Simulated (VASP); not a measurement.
Set up this calculation in VASP 6.6.1, as the native input.

- Task: single point
- Functional: PBE
- Potentials or basis: VASP PAW PBE potentials, release 64 (Se, W_sv, Mo_sv)
- Cutoff: 520 eV
- k mesh: 9 × 9 × 1
- Occupations: fermi-dirac, width 0.05 eV
- Spin: no spin polarisation
- Dipole correction: yes
- Further INCAR settings: ALGO = Normal; EDIFF = 1e-07; NBANDS = 64

The structure of MoWSe4 lies in POSCAR:

```
MoWSe4
1.0
    3.3192344970      0.0000000000      0.0000000000
    1.6591574455      2.8748068139      0.0000000000
    0.0000000000      0.0000000000     47.9259911599
Se W Mo
8 2 2
Direct
    0.6669337952      0.6669337952      0.1564912862
    0.6669939851      0.6669939851      0.2258644702
    0.3352893796      0.3352893796      0.2994593058
    0.3353044783      0.3353044783      0.3684682240
    0.6678221349      0.6678221349      0.6315317760
    0.6678823248      0.6678823248      0.7009049600
    0.3361777193      0.3361777193      0.7744997956
    0.3361928180      0.3361928180      0.8435087138
    0.3335563235      0.3335563235      0.1911689332
    0.3344446631      0.3344446631      0.6662094230
    0.6686148060      0.6686148060      0.3339862414
    0.6695031457      0.6695031457      0.8090267312
```

The cell isn't the ideal one: the (0 0 1) slab of MoWSe4, cut from the database cell, not relaxed.

The input as run:

INCAR

```
SYSTEM = MoWSe4
PREC = Accurate
ENCUT = 520
EDIFF = 1E-7
ISMEAR = -1
SIGMA = 0.05
LREAL = .False.
LASPH = .True.
NELM = 80
ALGO = Normal
ISIF = 2
LWAVE = .False.
LCHARG = .False.
LDIPOL = .True.
IDIPOL = 3
DIPOL = 0.5 0.5 0.500
GGA = PE
NBANDS = 64
```

KPOINTS

```
regular mesh
0
Gamma
  9 9 1
  0 0 0
```

Potentials or basis: VASP PAW PBE potentials, release 64 (Se, W_sv, Mo_sv).

Launch:

```console
$ cat potpaw_PBE.64/Se/POTCAR potpaw_PBE.64/W_sv/POTCAR potpaw_PBE.64/Mo_sv/POTCAR > POTCAR
$ mpirun -np 1 vasp_std > vasp.out
```

Results of the run:

```
Largest force          : 0.334 eV/Å
Band gap on the k mesh : 1.20 eV, direct
```

Caveat: spin-orbit coupling is left out, which moves the levels of the heavy elements.

Run time: 25 min on 1 thread of Intel(R) Xeon(R) Platinum 8375C CPU @ 2.90GHz (Ice Lake) (shared host), peak memory 1 GiB.
